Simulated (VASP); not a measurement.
# KLuO3 (Pm-3m) in VASP: notebook

The runs below take KLuO3 through single point, with PBEsol.

Program: VASP 6.6.1. These are calculated values, not measurements. Logs are shortened: lines on timing, memory, paths and dates and some standing lists are left out, and cuts for length are marked.

## Step 1: The cell of the first run

The structure is cubic, space group Pm-3m (No. 221). The conventional cell has a = 4.376 Å, b = 4.376 Å, c = 4.376 Å, α = 90.00°, β = 90.00°, γ = 90.00°. Within 4.1 Å of K (site symmetry m-3m) lie 12 O at 3.09 Å and 8 Lu at 3.79 Å. Within 2.9 Å of Lu (site symmetry m-3m) lie 6 O at 2.19 Å. O (site symmetry 4/mmm) has 2 Lu at 2.19 Å within 2.9 Å.

## Step 2: Single point, PBEsol

Contents of INCAR:

```
SYSTEM = KLuO3
PREC     = Accurate       ! precision mode
ENCUT    = 600            ! plane-wave cutoff, eV
EDIFF    = 1E-6           ! SCF threshold, eV
ISMEAR   = -1             ! smearing method
SIGMA    = 0.5            ! smearing width, eV
LREAL    = .FALSE.        ! projectors in reciprocal space
LASPH    = .TRUE.         ! aspherical terms in the spheres
NELM     = 120            ! most SCF steps
ALGO     = Normal         ! electronic algorithm
ISIF     = 2              ! what is computed and relaxed
LWAVE    = .FALSE.        ! write WAVECAR
LCHARG   = .TRUE.         ! write CHGCAR
GGA      = PS             ! functional
LELF     = .TRUE.         ! ELF
LVHAR    = .TRUE.       
NBANDS   = 34             ! bands
GGA_COMPAT= .FALSE.
```

Contents of KPOINTS:

```
regular mesh
0
G
  6 6 6
  0 0 0
```

Contents of POSCAR:

```
KLuO3
1.0
    4.3756350000      0.0000000000      0.0000000000
    0.0000000000      4.3756350000      0.0000000000
    0.0000000000      0.0000000000      4.3756350000
K Lu O
1 1 3
Direct
    0.0000000000      0.0000000000      0.0000000000
    0.5000000000      0.5000000000      0.5000000000
    0.5000000000      0.5000000000      0.0000000000
    0.0000000000      0.5000000000      0.5000000000
    0.5000000000      0.0000000000      0.5000000000
```

Potentials or basis: VASP PAW PBE potentials, release 64 (K_sv, Lu, O).

On the command line:

```bash
cat potpaw_PBE.64/K_sv/POTCAR potpaw_PBE.64/Lu/POTCAR potpaw_PBE.64/O/POTCAR > POTCAR
mpirun -np 1 vasp_std > vasp.out
```

OUTCAR:

```text
SYSTEM = KLuO3
   PREC = Accurate
   ENCUT = 600
   EDIFF = 1E-6
   ISMEAR = -1
   LREAL = .FALSE.
   LASPH = .TRUE.
   NELM = 120
   ISIF = 2
   GGA = PS

 ion  position               nearest neighbor table
   1  0.000  0.000  0.000-   2 3.79   2 3.79   2 3.79   2 3.79   2 3.79   2 3.79   2 3.79   2 3.79

   2  0.500  0.500  0.500-   3 2.19   4 2.19   5 2.19   3 2.19   5 2.19   4 2.19   1 3.79   1 3.79
                             1 3.79   1 3.79   1 3.79   1 3.79   1 3.79   1 3.79
   3  0.500  0.500  0.000-   2 2.19   2 2.19
   4  0.000  0.500  0.500-   2 2.19   2 2.19
   5  0.500  0.000  0.500-   2 2.19   2 2.19

  LATTYP: Found a simple cubic cell.
 ALAT       =     4.3756350000

  Lattice vectors:

 A1 = (   4.3756350000,   0.0000000000,   0.0000000000)
 A2 = (   0.0000000000,   4.3756350000,   0.0000000000)
 A3 = (   0.0000000000,   0.0000000000,   4.3756350000)

Analysis of symmetry for initial positions (statically):
=====================================================================
 Subroutine PRICEL returns:
 Original cell was already a primitive cell.

 Routine SETGRP: Setting up the symmetry group for a
 simple cubic supercell.

 Subroutine GETGRP returns: Found 48 space group operations
 (whereof 48 operations were pure point group operations)
 out of a pool of 48 trial point group operations.

The static configuration has the point symmetry O_h .

Analysis of symmetry for dynamics (positions and initial velocities):
=====================================================================
 Subroutine PRICEL returns:
 Original cell was already a primitive cell.

 Routine SETGRP: Setting up the symmetry group for a
 simple cubic supercell.

 Subroutine GETGRP returns: Found 48 space group operations
 (whereof 48 operations were pure point group operations)
 out of a pool of 48 trial point group operations.

The dynamic configuration has the point symmetry O_h .

 Subroutine INISYM returns: Found 48 space group operations
 (whereof 48 operations are pure point group operations),
 and found     1 'primitive' translations

----------------------------------------------------------------------------------------

                                     Primitive cell

  volume of cell :      83.7767

  direct lattice vectors                    reciprocal lattice vectors
     4.375635000  0.000000000  0.000000000     0.228538258  0.000000000  0.000000000
     0.000000000  4.375635000  0.000000000     0.000000000  0.228538258  0.000000000
     0.000000000  0.000000000  4.375635000     0.000000000  0.000000000  0.228538258

  length of vectors
     4.375635000  4.375635000  4.375635000     0.228538258  0.228538258  0.228538258

  position of ions in fractional coordinates (direct lattice)
     0.000000000  0.000000000  0.000000000
     0.500000000  0.500000000  0.500000000
     0.500000000  0.500000000  0.000000000
     0.000000000  0.500000000  0.500000000
     0.500000000  0.000000000  0.500000000

  ion indices of the primitive-cell ions
   primitive index   ion index
                 1           1
                 2           2
                 3           3
                 4           4
                 5           5

----------------------------------------------------------------------------------------

 KPOINTS: regular mesh

Automatic generation of k-mesh.
 Grid dimensions read from file:
 generate k-points for:    6    6    6

 Generating k-lattice:

  Cartesian coordinates                     Fractional coordinates (reciprocal lattice)
     0.038089710  0.000000000  0.000000000     0.166666667  0.000000000  0.000000000
     0.000000000  0.038089710  0.000000000     0.000000000  0.166666667  0.000000000
     0.000000000  0.000000000  0.038089710     0.000000000  0.000000000  0.166666667

  Length of vectors
     0.038089710  0.038089710  0.038089710

  Shift w.r.t. Gamma in fractional coordinates (k-lattice)
     0.000000000  0.000000000  0.000000000

 Subroutine IBZKPT returns following result:
 ===========================================

 Found     20 irreducible k-points:

 Following reciprocal coordinates:
            Coordinates               Weight
  0.000000  0.000000  0.000000      1.000000
  0.166667  0.000000  0.000000      6.000000
  0.333333  0.000000  0.000000      6.000000
  0.500000  0.000000  0.000000      3.000000
  0.166667  0.166667  0.000000     12.000000
  0.333333  0.166667  0.000000     24.000000
[... 12 lines left out ...]
  0.500000  0.500000  0.333333      6.000000
  0.500000  0.500000  0.500000      1.000000
   k-points           NKPTS =     20   k-points in BZ     NKDIM =     20   number of bands    NBANDS=     34
   number of dos      NEDOS =    301   number of ions     NIONS =      5
   total plane-waves  NPLWV =  46656
   dimension x,y,z NGX =    36 NGY =   36 NGZ =   36
   dimension x,y,z NGXF=    72 NGYF=   72 NGZF=   72
   ions per type =               1   1   3
   NGX,Y,Z   is equivalent  to a cutoff of  13.68, 13.68, 13.68 a.u.
   NGXF,Y,Z  is equivalent  to a cutoff of  27.36, 27.36, 27.36 a.u.
 SYSTEM =  KLuO3
   PREC   = accura    normal or accurate (medium, high low for compatibility)
   ISTART =      0    job   : 0-new  1-cont  2-samecut
   ICHARG =      2    charge: 1-file 2-atom 10-const
   ISPIN  =      1    spin polarized calculation?
   LNONCOLLINEAR =      F non collinear calculations
   LSORBIT =      F    spin-orbit coupling
   LASPH  =      T    aspherical Exc in radial PAW
   ENCUT  =  600.0 eV  44.10 Ry    6.64 a.u.   8.74  8.74  8.74*2*pi/ulx,y,z
   NELM   =    120;   NELMIN=  2; NELMDL= -5     # of ELM steps
   EDIFF  = 0.1E-05   stopping-criterion for ELM
   LREAL  =      F    real-space projection
   EDIFFG = 0.1E-04   stopping-criterion for IOM
   NSW    =      0    number of steps for IOM
   IBRION =     -1    ionic relax: 0-MD 1-quasi-New 2-CG
   NFREE  =      0    steps in history (QN), initial steepest desc. (CG)
   ISIF   =      2    stress and relaxation
   ISYM   =      2    0-nonsym 1-usesym 2-fastsym
   POTIM  = 0.5000    time-step for ionic-motion
   TEBEG  =    0.0;   TEEND  =   0.0 temperature during run
   PSTRESS=    0.0 pullay stress
   NELECT =      52.0000    total number of electrons
   NUPDOWN=      -1.0000    fix difference up-down
   EMIN   =  10.00;   EMAX   =-10.00  energy-range for DOS
   EFERMI =   0.00;   METHOD = LEGACY
   ISMEAR =    -1;   SIGMA  =   0.50  broadening in eV -4-tet -1-fermi 0-gaus
   EFERMI_NEDOS =   21; number of points for ismear=-14 and -15
   IALGO  =     38    algorithm
   IMIX   =      4    mixing-type and parameters
     AMIX     =   0.40;   BMIX     =  1.00
     AMIX_MAG =   1.60;   BMIX_MAG =  1.00
  volume/ion in A,a.u.               =      16.76       113.07
  Fermi-wavevector in a.u.,A,eV,Ry     =   1.396480  2.638965 26.533505  1.950158
  Thomas-Fermi vector in A             =   2.519830
   LORBIT       =      0    0 simple, 1 ext, 2 COOP (PROOUT), +10 PAW based schemes
   GGA     = PS    functional components
   LHFCALC =     F    Hartree Fock is set to
   AEXX    =    0.0000 exact exchange contribution
   IVDW    =     0    specifies the selected vdW correction
   LEPSILON=     F    determine dielectric tensor
   LRPA    =     F    only Hartree local field effects (RPA)
 non-spin polarized calculation
  energy-cutoff  :      600.00
  volume of cell :       83.78
 maximum number of plane-waves:      2826
 NGX is ok and might be reduce to    36
   NGX = 17   NGY = 17   NGZ = 17

 number of electron      51.9999994 magnetization

 Free energy of the ion-electron system (eV)
  ---------------------------------------------------
  ext. energy  EPLUGINS =         0.00000000
  ---------------------------------------------------
  free energy    TOTEN  =       -32.84484772 eV

  energy without entropy =      -30.23945025  energy(sigma->0) =      -31.54214898

 E-fermi :  -0.5889     XC(G=0):  -9.8318

 val. band max:       -0.7589407610   @ k =   0.0000   0.0000   0.0000
 cond. band min:       4.3386698518   @ k =   0.0000   0.0000   0.0000
 fundamental gap:      5.0976106128
 Fermi energy:        -0.5888976940

 k-point     1 :       0.0000    0.0000    0.0000
  band No.  band energies     occupation
      1     -54.2458      2.00000
      2     -28.3481      2.00000
      3     -24.9459      2.00000
      4     -24.9459      2.00000
      5     -24.9459      2.00000
      6     -16.9458      2.00000
[... 26 lines left out ...]
     33       6.8650      0.00000
     34       9.1279      0.00000

 k-point     2 :       0.1667    0.0000    0.0000
  band No.  band energies     occupation
      1     -54.2456      2.00000
      2     -28.3470      2.00000
      3     -24.9923      2.00000
      4     -24.9450      2.00000
      5     -24.9450      2.00000
      6     -16.8893      2.00000
[... 26 lines left out ...]
     33       7.1145      0.00000
     34       9.1082      0.00000

 k-point     3 :       0.3333    0.0000    0.0000
  band No.  band energies     occupation
      1     -54.2453      2.00000
      2     -28.3449      2.00000
      3     -25.0819      2.00000
      4     -24.9431      2.00000
      5     -24.9431      2.00000
      6     -16.8463      2.00000
[... 26 lines left out ...]
     33       7.6689      0.00000
     34       9.0342      0.00000
[... 556 lines left out ...]
 k-point    19 :       0.5000    0.5000    0.3333
  band No.  band energies     occupation
      1     -54.2440      2.00000
      2     -28.3351      2.00000
      3     -25.1200      2.00000
      4     -25.1200      2.00000
      5     -25.0753      2.00000
      6     -16.0794      2.00000
[... 26 lines left out ...]
     33       8.3162      0.00000
     34       9.0280      0.00000

 k-point    20 :       0.5000    0.5000    0.5000
  band No.  band energies     occupation
      1     -54.2439      2.00000
      2     -28.3341      2.00000
      3     -25.1188      2.00000
      4     -25.1188      2.00000
      5     -25.1188      2.00000
      6     -15.8799      2.00000
[... 26 lines left out ...]
     33       8.0492      0.00000
     34       8.5524      0.00000

------------------------ aborting loop because EDIFF is reached ----------------------------------------

  FORCE on cell =-STRESS in cart. coord.  units (eV):
  Direction    XX          YY          ZZ          XY          YZ          ZX
  --------------------------------------------------------------------------------------
  -------------------------------------------------------------------------------------
  Total       -2.0119948     -2.0119948     -2.0119948     -0.0000000     -0.0000000     -0.0000000
  in kB      -38.4781496    -38.4781496    -38.4781496     -0.0000000     -0.0000000     -0.0000000
  external PRESSURE =     -38.4781496 kB  Pullay stress =       0.0000000 kB

 VOLUME and BASIS-vectors are now :
 -----------------------------------------------------------------------------
  energy-cutoff  :      600.00
  volume of cell :       83.78
      direct lattice vectors                 reciprocal lattice vectors
     4.375635000  0.000000000  0.000000000     0.228538258  0.000000000  0.000000000
     0.000000000  4.375635000  0.000000000     0.000000000  0.228538258  0.000000000
     0.000000000  0.000000000  4.375635000     0.000000000  0.000000000  0.228538258

 POSITION                                       TOTAL-FORCE (eV/Angst)
 -----------------------------------------------------------------------------------
      0.00000      0.00000      0.00000         0.000000      0.000000      0.000000
      2.18782      2.18782      2.18782         0.000000      0.000000      0.000000
      2.18782      2.18782      0.00000         0.000000      0.000000      0.000000
      0.00000      2.18782      2.18782         0.000000      0.000000      0.000000
      2.18782      0.00000      2.18782         0.000000      0.000000      0.000000
 -----------------------------------------------------------------------------------
    total drift:                                0.000000      0.000000      0.000000

  FREE ENERGIE OF THE ION-ELECTRON SYSTEM (eV)
  ---------------------------------------------------
  free  energy   TOTEN  =       -32.8448477172 eV

  energy  without entropy=      -30.2394502463  energy(sigma->0) =      -31.54214898
```

Run time: 3.4 min. Hardware: 1 thread of AMD EPYC 7R43 (Zen 3), shared host; peak memory 0.2 GiB.

What came out:

```
Free energy            : -32.8448 eV
Pressure               : -3.8 GPa
Band gap on the k mesh : zero (bands 26 and 27 overlap by 0.42 eV)
```

Caveat: the cell stands under tension; so wide a smearing shifts energies and pressures; the PAW data sets were made with another functional, which shifts forces and pressure a little; spin-orbit coupling is left out, which moves the levels of the heavy elements.

## Step 3: Single point, PBEsol

Contents of INCAR:

```
ALGO = Normal ; EDIFF = 1E-6
ENCUT = 600 ; GGA = PS
GGA_COMPAT = F ; ISIF = 2
ISMEAR = -1 ; LASPH = T
LCHARG = T ; LELF = T
LREAL = F ; LVHAR = T
LWAVE = F ; NBANDS = 34
NELM = 120 ; PREC = Accurate
SIGMA = 0.3
```

Contents of KPOINTS:

```
k-points
0
Gamma
  6 6 6
```

POSCAR is that of step 2.

Potentials or basis: VASP PAW PBE potentials, release 64 (K_sv, Lu, O).

On the command line:

```bash
cat potpaw_PBE.64/K_sv/POTCAR potpaw_PBE.64/Lu/POTCAR potpaw_PBE.64/O/POTCAR > POTCAR
mpirun -np 1 vasp_std > vasp.out
```

OUTCAR:

```text
EDIFF = 1E-6
   ENCUT = 600
   GGA = PS
   ISIF = 2
   ISMEAR = -1
   LASPH = T
   LREAL = F
   NELM = 120
   PREC = Accurate

 ion  position               nearest neighbor table
   1  0.000  0.000  0.000-   2 3.79   2 3.79   2 3.79   2 3.79   2 3.79   2 3.79   2 3.79   2 3.79

   2  0.500  0.500  0.500-   3 2.19   4 2.19   5 2.19   3 2.19   5 2.19   4 2.19   1 3.79   1 3.79
                             1 3.79   1 3.79   1 3.79   1 3.79   1 3.79   1 3.79
   3  0.500  0.500  0.000-   2 2.19   2 2.19
   4  0.000  0.500  0.500-   2 2.19   2 2.19
   5  0.500  0.000  0.500-   2 2.19   2 2.19

  LATTYP: Found a simple cubic cell.
 ALAT       =     4.3756350000

  Lattice vectors:

 A1 = (   4.3756350000,   0.0000000000,   0.0000000000)
 A2 = (   0.0000000000,   4.3756350000,   0.0000000000)
 A3 = (   0.0000000000,   0.0000000000,   4.3756350000)

Analysis of symmetry for initial positions (statically):
=====================================================================
 Subroutine PRICEL returns:
 Original cell was already a primitive cell.

[... 171 lines left out ...]

 val. band max:       -0.8898167082   @ k =   0.3333   0.0000   0.0000
 cond. band min:      -0.8384377947   @ k =   0.5000   0.5000   0.0000
 fundamental gap:      0.0513789135
 Fermi energy:        -0.8892289081

 k-point     1 :       0.0000    0.0000    0.0000
  band No.  band energies     occupation
      1     -54.1467      2.00000
      2     -28.3432      2.00000
      3     -24.8671      2.00000
      4     -24.8671      2.00000
      5     -24.8671      2.00000
      6     -16.9862      2.00000
[... 729 lines left out ...]
     33       8.0680      0.00000
     34       8.5486      0.00000

------------------------ aborting loop because EDIFF is reached ----------------------------------------

  FORCE on cell =-STRESS in cart. coord.  units (eV):
  Direction    XX          YY          ZZ          XY          YZ          ZX
  --------------------------------------------------------------------------------------
  -------------------------------------------------------------------------------------
  Total       -2.3008589     -2.3008589     -2.3008589      0.0000000      0.0000000      0.0000000
  in kB      -44.0024955    -44.0024955    -44.0024955      0.0000000      0.0000000      0.0000000
  external PRESSURE =     -44.0024955 kB  Pullay stress =       0.0000000 kB

 VOLUME and BASIS-vectors are now :
 -----------------------------------------------------------------------------
  energy-cutoff  :      600.00
  volume of cell :       83.78
      direct lattice vectors                 reciprocal lattice vectors
     4.375635000  0.000000000  0.000000000     0.228538258  0.000000000  0.000000000
     0.000000000  4.375635000  0.000000000     0.000000000  0.228538258  0.000000000
     0.000000000  0.000000000  4.375635000     0.000000000  0.000000000  0.228538258

 POSITION                                       TOTAL-FORCE (eV/Angst)
 -----------------------------------------------------------------------------------
      0.00000      0.00000      0.00000         0.000000      0.000000      0.000000
      2.18782      2.18782      2.18782         0.000000      0.000000      0.000000
      2.18782      2.18782      0.00000         0.000000      0.000000      0.000000
      0.00000      2.18782      2.18782         0.000000      0.000000      0.000000
      2.18782      0.00000      2.18782         0.000000      0.000000      0.000000
 -----------------------------------------------------------------------------------
    total drift:                                0.000000      0.000000      0.000000

  FREE ENERGIE OF THE ION-ELECTRON SYSTEM (eV)
  ---------------------------------------------------
  free  energy   TOTEN  =       -31.8882584003 eV

  energy  without entropy=      -30.5993359933  energy(sigma->0) =      -31.24379720
```

Run time: 3.7 min. Hardware: 1 thread of AMD EPYC 7R43 (Zen 3), shared host; peak memory 0.19 GiB.

What came out:

| Property | Result |
| --- | --- |
| Free energy | -31.8883 eV |
| Pressure | -4.4 GPa |
| Band gap on the k mesh | zero (bands 26 and 27 overlap by 0.44 eV) |

Levels at points of the mesh, in eV from the Fermi level:
| k point | band 23 | band 24 | band 25 | band 26 | band 27 | band 28 | band 29 | band 30 | band 31 | band 32 |
| --- | --- | --- | --- | --- | --- | --- | --- | --- | --- | --- |
| (0.00, 0.00, 0.00) | -0.45 | -0.45 | 0.11 | 0.11 | 0.11 | 5.22 | 5.94 | 5.94 | 5.94 | 7.75 |
| (0.50, 0.00, 0.00) | -1.15 | -1.15 | -0.69 | -0.02 | -0.02 | 6.27 | 7.66 | 7.67 | 7.67 | 7.82 |
| (0.50, 0.50, 0.00) | -1.34 | -0.78 | -0.78 | -0.41 | 0.05 | 7.61 | 7.61 | 8.49 | 8.49 | 9.67 |
| (0.50, 0.50, 0.50) | -2.32 | -2.32 | 0.07 | 0.07 | 0.07 | 8.54 | 8.54 | 8.54 | 8.96 | 8.96 |

Caveat: the cell stands under tension; so wide a smearing shifts energies and pressures; the PAW data sets were made with another functional, which shifts forces and pressure a little; spin-orbit coupling is left out, which moves the levels of the heavy elements.

## Step 4: Single point, PBEsol

Contents of INCAR:

```
SYSTEM = KLuO3
ALGO = Normal ; EDIFF = 1E-6
ENCUT = 600 ; GGA = PS
GGA_COMPAT = .False. ; ISIF = 2
ISMEAR = -1 ; LASPH = .True.
LCHARG = .False. ; LREAL = .False.
LWAVE = .False. ; NBANDS = 34
NELM = 120 ; PREC = Accurate
SIGMA = 0.2
```

Contents of KPOINTS:

```
k-points
0
Gamma
  6 6 6
  0 0 0
```

POSCAR is that of step 3.

On the command line:

```bash
cat potpaw_PBE.64/K_sv/POTCAR potpaw_PBE.64/Lu/POTCAR potpaw_PBE.64/O/POTCAR > POTCAR
mpirun -np 1 vasp_std > vasp.out
```

Run time: 3.8 min. Hardware: 1 thread of AMD EPYC 7R43 (Zen 3), shared host; peak memory 0.19 GiB.

The run converged. Its results:

```
Free energy            : -31.4886 eV
Pressure               : -4.9 GPa
Band gap on the k mesh : zero (bands 26 and 27 overlap by 0.44 eV)
```

Levels at points of the mesh, in eV from the Fermi level:
```tsv
k point	band 22	band 23	band 24	band 25	band 26	band 27	band 28	band 29	band 30	band 31
(0.00, 0.00, 0.00)	-0.35	-0.35	-0.35	0.21	0.21	0.21	5.33	6.06	6.06	6.06
(0.50, 0.00, 0.00)	-1.10	-1.05	-1.05	-0.59	0.08	0.08	6.39	7.77	7.78	7.78
(0.50, 0.50, 0.00)	-1.24	-1.24	-0.68	-0.68	-0.31	0.14	7.72	7.72	8.59	8.60
(0.50, 0.50, 0.50)	-2.22	-2.22	-2.22	0.17	0.17	0.17	8.66	8.66	8.66	9.07
```

Caveat: the cell stands under tension; the PAW data sets were made with another functional, which shifts forces and pressure a little; spin-orbit coupling is left out, which moves the levels of the heavy elements.

[end of part 1 of 2]

The gap in the log of VASP goes by the Fermi energy; the results here count the filled bands.